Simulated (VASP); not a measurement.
# AlIr (Pm-3m) in VASP: single point with PBEsol

Aim: the single point of AlIr with PBEsol.

Everything below comes from runs of VASP 6.6.1. Logs are shortened: lines on timing, memory, paths and dates and some standing lists are left out, and cuts for length are marked.

**1. The cell of the first run**

The structure is cubic, space group Pm-3m (No. 221). Conventional cell: a = 3.053 Å, b = 3.053 Å, c = 3.053 Å, α = 90.00°, β = 90.00°, γ = 90.00°. Within 3.5 Å of Al (site symmetry m-3m) lie 8 Ir at 2.64 Å and 6 Al at 3.05 Å. Ir (site symmetry m-3m) has 8 Al at 2.64 Å and 6 Ir at 3.05 Å within 3.5 Å.

**2. Single point, PBEsol**

File INCAR:

```
SYSTEM = AlIr
ALGO = Normal
EDIFF = 1E-6
ENCUT = 500
GGA = PS
GGA_COMPAT = .False.
ISIF = 2
ISMEAR = 0
LASPH = .True.
LCHARG = .True.
LELF = .True.
LREAL = .False.
LVHAR = .True.
LWAVE = .False.
NBANDS = 13
NELM = 120
PREC = Accurate
SIGMA = 0.05
```

File KPOINTS:

```
k-points
0
Gamma
  12 12 12
  0 0 0
```

File POSCAR:

```
AlIr
1.0
    3.0532865225      0.0000000000      0.0000000000
    0.0000000000      3.0532865225      0.0000000000
    0.0000000000      0.0000000000      3.0532865225
Al Ir
1 1
Direct
    0.0000000000      0.0000000000      0.0000000000
    0.5000000000      0.5000000000      0.5000000000
```

Potentials or basis: VASP PAW PBE potentials, release 64 (Al, Ir).

Launch:

```
> cat potpaw_PBE.64/Al/POTCAR potpaw_PBE.64/Ir/POTCAR > POTCAR
> mpirun -np 1 vasp_std > vasp.out
```

OUTCAR:

```text
SYSTEM = AlIr
   EDIFF = 1E-6
   ENCUT = 500
   GGA = PS
   ISIF = 2
   ISMEAR = 0
   LASPH = .True.
   LREAL = .False.
   NELM = 120
   PREC = Accurate

 ion  position               nearest neighbor table
   1  0.000  0.000  0.000-   2 2.64   2 2.64   2 2.64   2 2.64   2 2.64   2 2.64   2 2.64   2 2.64

   2  0.500  0.500  0.500-   1 2.64   1 2.64   1 2.64   1 2.64   1 2.64   1 2.64   1 2.64   1 2.64

  LATTYP: Found a simple cubic cell.
 ALAT       =     3.0532865225

  Lattice vectors:

 A1 = (   3.0532865225,   0.0000000000,   0.0000000000)
 A2 = (   0.0000000000,   3.0532865225,   0.0000000000)
 A3 = (   0.0000000000,   0.0000000000,   3.0532865225)

Analysis of symmetry for initial positions (statically):
=====================================================================
 Subroutine PRICEL returns:
 Original cell was already a primitive cell.

 Routine SETGRP: Setting up the symmetry group for a
 simple cubic supercell.

 Subroutine GETGRP returns: Found 48 space group operations
 (whereof 48 operations were pure point group operations)
 out of a pool of 48 trial point group operations.

The static configuration has the point symmetry O_h .

Analysis of symmetry for dynamics (positions and initial velocities):
=====================================================================
 Subroutine PRICEL returns:
 Original cell was already a primitive cell.

 Routine SETGRP: Setting up the symmetry group for a
 simple cubic supercell.

 Subroutine GETGRP returns: Found 48 space group operations
 (whereof 48 operations were pure point group operations)
 out of a pool of 48 trial point group operations.

The dynamic configuration has the point symmetry O_h .

 Subroutine INISYM returns: Found 48 space group operations
 (whereof 48 operations are pure point group operations),
 and found     1 'primitive' translations

----------------------------------------------------------------------------------------

                                     Primitive cell

  volume of cell :      28.4644

  direct lattice vectors                    reciprocal lattice vectors
     3.053286523  0.000000000  0.000000000     0.327515938  0.000000000  0.000000000
     0.000000000  3.053286523  0.000000000     0.000000000  0.327515938  0.000000000
     0.000000000  0.000000000  3.053286523     0.000000000  0.000000000  0.327515938

  length of vectors
     3.053286523  3.053286523  3.053286523     0.327515938  0.327515938  0.327515938

  position of ions in fractional coordinates (direct lattice)
     0.000000000  0.000000000  0.000000000
     0.500000000  0.500000000  0.500000000

  ion indices of the primitive-cell ions
   primitive index   ion index
                 1           1
                 2           2

----------------------------------------------------------------------------------------

 KPOINTS: k-points

Automatic generation of k-mesh.
 Grid dimensions read from file:
 generate k-points for:   12   12   12

 Generating k-lattice:

  Cartesian coordinates                     Fractional coordinates (reciprocal lattice)
     0.027292995  0.000000000  0.000000000     0.083333333  0.000000000  0.000000000
     0.000000000  0.027292995  0.000000000     0.000000000  0.083333333  0.000000000
     0.000000000  0.000000000  0.027292995     0.000000000  0.000000000  0.083333333

  Length of vectors
     0.027292995  0.027292995  0.027292995

  Shift w.r.t. Gamma in fractional coordinates (k-lattice)
     0.000000000  0.000000000  0.000000000

 Subroutine IBZKPT returns following result:
 ===========================================

 Found     84 irreducible k-points:

 Following reciprocal coordinates:
            Coordinates               Weight
  0.000000  0.000000  0.000000      1.000000
  0.083333  0.000000  0.000000      6.000000
  0.166667  0.000000  0.000000      6.000000
  0.250000  0.000000  0.000000      6.000000
  0.333333  0.000000  0.000000      6.000000
  0.416667  0.000000  0.000000      6.000000
[... 16 lines left out ...]
  0.333333  0.333333  0.000000     12.000000
  0.416667  0.333333  0.000000     24.000000
 [... further k-points ...]
   k-points           NKPTS =     84   k-points in BZ     NKDIM =     84   number of bands    NBANDS=     13
   number of dos      NEDOS =    301   number of ions     NIONS =      2
   total plane-waves  NPLWV =  13824
   dimension x,y,z NGX =    24 NGY =   24 NGZ =   24
   dimension x,y,z NGXF=    48 NGYF=   48 NGZF=   48
   ions per type =               1   1
   NGX,Y,Z   is equivalent  to a cutoff of  13.07, 13.07, 13.07 a.u.
   NGXF,Y,Z  is equivalent  to a cutoff of  26.14, 26.14, 26.14 a.u.
 SYSTEM =  AlIr
   PREC   = accura    normal or accurate (medium, high low for compatibility)
   ISTART =      0    job   : 0-new  1-cont  2-samecut
   ICHARG =      2    charge: 1-file 2-atom 10-const
   ISPIN  =      1    spin polarized calculation?
   LNONCOLLINEAR =      F non collinear calculations
   LSORBIT =      F    spin-orbit coupling
   LASPH  =      T    aspherical Exc in radial PAW
   ENCUT  =  500.0 eV  36.75 Ry    6.06 a.u.   5.57  5.57  5.57*2*pi/ulx,y,z
   NELM   =    120;   NELMIN=  2; NELMDL= -5     # of ELM steps
   EDIFF  = 0.1E-05   stopping-criterion for ELM
   LREAL  =      F    real-space projection
   EDIFFG = 0.1E-04   stopping-criterion for IOM
   NSW    =      0    number of steps for IOM
   IBRION =     -1    ionic relax: 0-MD 1-quasi-New 2-CG
   NFREE  =      0    steps in history (QN), initial steepest desc. (CG)
   ISIF   =      2    stress and relaxation
   ISYM   =      2    0-nonsym 1-usesym 2-fastsym
   POTIM  = 0.5000    time-step for ionic-motion
   TEBEG  =    0.0;   TEEND  =   0.0 temperature during run
   PSTRESS=    0.0 pullay stress
   NELECT =      12.0000    total number of electrons
   NUPDOWN=      -1.0000    fix difference up-down
   EMIN   =  10.00;   EMAX   =-10.00  energy-range for DOS
   EFERMI =   0.00;   METHOD = LEGACY
   ISMEAR =     0;   SIGMA  =   0.05  broadening in eV -4-tet -1-fermi 0-gaus
   EFERMI_NEDOS =   21; number of points for ismear=-14 and -15
   IALGO  =     38    algorithm
   IMIX   =      4    mixing-type and parameters
     AMIX     =   0.40;   BMIX     =  1.00
     AMIX_MAG =   1.60;   BMIX_MAG =  1.00
  volume/ion in A,a.u.               =      14.23        96.04
  Fermi-wavevector in a.u.,A,eV,Ry     =   1.227536  2.319707 20.501877  1.506845
  Thomas-Fermi vector in A             =   2.362496
   LORBIT       =      0    0 simple, 1 ext, 2 COOP (PROOUT), +10 PAW based schemes
   GGA     = PS    functional components
   LHFCALC =     F    Hartree Fock is set to
   AEXX    =    0.0000 exact exchange contribution
   IVDW    =     0    specifies the selected vdW correction
   LEPSILON=     F    determine dielectric tensor
   LRPA    =     F    only Hartree local field effects (RPA)
 non-spin polarized calculation
 Gauss-broadening in eV      SIGMA  =   0.05
  energy-cutoff  :      500.00
  volume of cell :       28.46
 maximum number of plane-waves:       739
 NGX is ok and might be reduce to    24
   NGX = 11   NGY = 11   NGZ = 11

 number of electron      12.0000001 magnetization

 Free energy of the ion-electron system (eV)
  ---------------------------------------------------
  ext. energy  EPLUGINS =         0.00000000
  ---------------------------------------------------
  free energy    TOTEN  =       -15.72159961 eV

  energy without entropy =      -15.72100483  energy(sigma->0) =      -15.72130222

 E-fermi :   9.9050     XC(G=0): -12.4362

 val. band max:        9.8817941863   @ k =   0.5000   0.5000   0.2500
 cond. band min:       9.9280140497   @ k =   0.4167   0.4167   0.0000
 fundamental gap:      0.0462198635
 Fermi energy:         9.9049697450

 k-point     1 :       0.0000    0.0000    0.0000
  band No.  band energies     occupation
      1      -1.8653      2.00000
      2       4.4927      2.00000
      3       4.4927      2.00000
      4       8.2046      2.00000
      5       8.2046      2.00000
      6       8.2046      2.00000
      7      14.0206      0.00000
      8      14.0206      0.00000
      9      14.0206      0.00000
     10      19.5363      0.00000
     11      19.5363      0.00000
     12      20.5096      0.00000
     13      28.0341      0.00000

 k-point     2 :       0.0833    0.0000    0.0000
  band No.  band energies     occupation
      1      -1.7321      2.00000
      2       4.5353      2.00000
      3       4.5408      2.00000
      4       8.0386      2.00000
      5       8.0386      2.00000
      6       8.2210      2.00000
      7      13.3393      0.00000
      8      14.2889      0.00000
      9      14.2889      0.00000
     10      19.2257      0.00000
     11      19.8501      0.00000
     12      21.1578      0.00000
     13      27.4887      0.00000

 k-point     3 :       0.1667    0.0000    0.0000
  band No.  band energies     occupation
      1      -1.3404      2.00000
      2       4.6336      2.00000
      3       4.6552      2.00000
      4       7.6377      2.00000
      5       7.6377      2.00000
      6       8.2662      2.00000
      7      12.0273      0.00000
      8      14.9963      0.00000
      9      14.9963      0.00000
     10      18.4622      0.00000
     11      20.1087      0.00000
     12      23.0642      0.00000
     13      26.1324      0.00000

 k-point     4 :       0.2500    0.0000    0.0000
  band No.  band energies     occupation
      1      -0.7139      2.00000
      2       4.6049      2.00000
      3       4.8280      2.00000
      4       7.1757      2.00000
      5       7.1757      2.00000
      6       8.3288      2.00000
      7      10.8655      0.00000
      8      15.9686      0.00000
      9      15.9686      0.00000
     10      17.5537      0.00000
     11      20.3384      0.00000
     12      24.5636      0.00000
     13      24.5636      0.00000

 k-point     5 :       0.3333    0.0000    0.0000
  band No.  band energies     occupation
      1       0.1062      2.00000
      2       4.2268      2.00000
      3       5.0127      2.00000
      4       6.7789      2.00000
      5       6.7789      2.00000
      6       8.3927      2.00000
      7      10.2096      0.00000
      8      16.7421      0.00000
      9      17.0730      0.00000
     10      17.0730      0.00000
     11      20.5979      0.00000
     12      23.0309      0.00000
     13      23.0309      0.00000
[... 257 lines left out ...]
 k-point    22 :       0.5000    0.2500    0.0000
  band No.  band energies     occupation
      1       2.5789      2.00000
      2       2.9143      2.00000
      3       5.8296      2.00000
      4       6.5211      2.00000
      5       6.6350      2.00000
      6       7.5667      2.00000
      7      10.0231      0.00083
      8      14.5341      0.00000
      9      15.7429      0.00000
     10      19.4731      0.00000
     11      19.6960      0.00000
     12      21.5332      0.00000
     13      24.8002      0.00000

 k-point    23 :       0.3333    0.3333    0.0000
  band No.  band energies     occupation
      1       1.6664      2.00000
      2       3.9883      2.00000
      3       5.9557      2.00000
      4       6.3669      2.00000
      5       7.0043      2.00000
      6       7.1712      2.00000
      7      10.6923      0.00000
      8      12.7136      0.00000
      9      16.3546      0.00000
     10      19.0598      0.00000
     11      20.5469      0.00000
     12      22.6349      0.00000
     13      23.9274      0.00000

 k-point    24 :       0.4167    0.3333    0.0000
  band No.  band energies     occupation
      1       2.1904      2.00000
      2       3.7684      2.00000
      3       6.1723      2.00000
      4       6.5468      2.00000
      5       6.8277      2.00000
      6       7.1734      2.00000
      7      10.1798      0.00000
      8      12.9043      0.00000
      9      15.5623      0.00000
     10      19.1560      0.00000
     11      20.4064      0.00000
     12      23.0369      0.00000
     13      23.6289      0.00000

 [... further k-points ...]

------------------------ aborting loop because EDIFF is reached ----------------------------------------

  FORCE on cell =-STRESS in cart. coord.  units (eV):
  Direction    XX          YY          ZZ          XY          YZ          ZX
  --------------------------------------------------------------------------------------
  -------------------------------------------------------------------------------------
  Total       -2.3903413     -2.3903413     -2.3903413      0.0000000      0.0000000      0.0000000
  in kB     -134.5450807   -134.5450807   -134.5450807      0.0000000      0.0000000      0.0000000
  external PRESSURE =    -134.5450807 kB  Pullay stress =       0.0000000 kB

 VOLUME and BASIS-vectors are now :
 -----------------------------------------------------------------------------
  energy-cutoff  :      500.00
  volume of cell :       28.46
      direct lattice vectors                 reciprocal lattice vectors
     3.053286523  0.000000000  0.000000000     0.327515938  0.000000000  0.000000000
     0.000000000  3.053286523  0.000000000     0.000000000  0.327515938  0.000000000
     0.000000000  0.000000000  3.053286523     0.000000000  0.000000000  0.327515938

 POSITION                                       TOTAL-FORCE (eV/Angst)
 -----------------------------------------------------------------------------------
      0.00000      0.00000      0.00000         0.000000      0.000000      0.000000
      1.52664      1.52664      1.52664         0.000000      0.000000      0.000000
 -----------------------------------------------------------------------------------
    total drift:                                0.000000     -0.000000     -0.000000

  FREE ENERGIE OF THE ION-ELECTRON SYSTEM (eV)
  ---------------------------------------------------
  free  energy   TOTEN  =       -15.7215996141 eV

  energy  without entropy=      -15.7210048318  energy(sigma->0) =      -15.72130222
```

Run time: 17 s. Hardware: 1 thread of Intel Xeon (Emerald Rapids), shared host; peak memory 0.16 GiB.

Results:

| Item | Value |
| --- | --- |
| Free energy | -15.7216 eV |
| Pressure | -13.5 GPa |
| Band gap on the k mesh | zero (bands 6 and 7 overlap by 1.40 eV) |

Caveat: the cell stands under tension; the PAW data sets were made with another functional, which shifts forces and pressure a little; spin-orbit coupling is left out, which moves the levels of the heavy elements.

The gap in the log of VASP goes by the Fermi energy; the results here count the filled bands.